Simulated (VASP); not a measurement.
Set up this calculation in VASP 6.6.1, as the native input.

| Item | Value |
| --- | --- |
| Task | density of states |
| Functional | revTPSS |
| Potentials or basis | VASP PAW PBE potentials, release 64 (Ac) |
| Cutoff | 500 eV |
| k mesh | 9 × 9 × 9 |
| Occupations | tetrahedron |
| Spin | no spin polarisation |
| Further INCAR settings | ALGO = Normal; EDIFF = 1e-06; NBANDS = 12 |

The structure of Ac lies in POSCAR:

```
Ac
1.0
    0.0000000000      2.6555000000      2.6555000000
    2.6555000000      0.0000000000      2.6555000000
    2.6555000000      2.6555000000      0.0000000000
Ac
1
Direct
    0.0000000000      0.0000000000      0.0000000000
```

One way to write it, as run:

INCAR

```
SYSTEM = Ac
PREC = Accurate
ENCUT = 500
EDIFF = 1E-6
ISMEAR = -5
SIGMA = 0.1
LREAL = .False.
LASPH = .True.
NELM = 60
ALGO = Normal
ISIF = 2
LWAVE = .False.
LCHARG = .False.
LMAXMIX = 6
METAGGA = RTPSS
LMIXTAU = .True.
LORBIT = 11
NBANDS = 12
NEDOS = 1001
```

KPOINTS

```
Automatic mesh
0
Gamma
  9 9 9
  0 0 0
```

Potentials or basis: VASP PAW PBE potentials, release 64 (Ac).

Launch:

```console
$ cat potpaw_PBE.64/Ac/POTCAR > POTCAR
$ mpirun -np 1 vasp_std > vasp.out
```

Results of the run:

| Property | Result |
| --- | --- |
| Pressure | 4.9 GPa |
| Band gap on the k mesh | none (metal or under the smearing width) |
| Valence electrons inside the program's atomic spheres | Ac 8.35 |

Caveat: the PAW data sets were made with another functional, which shifts forces and pressure a little; spin-orbit coupling is left out, which moves the levels of the heavy elements; tetrahedron occupations give inexact forces and stress in metals.

Wall time 71 s on 1 thread of Intel(R) Xeon(R) Platinum 8488C (Sapphire Rapids), with other jobs on the host, peak memory 0.18 GiB.
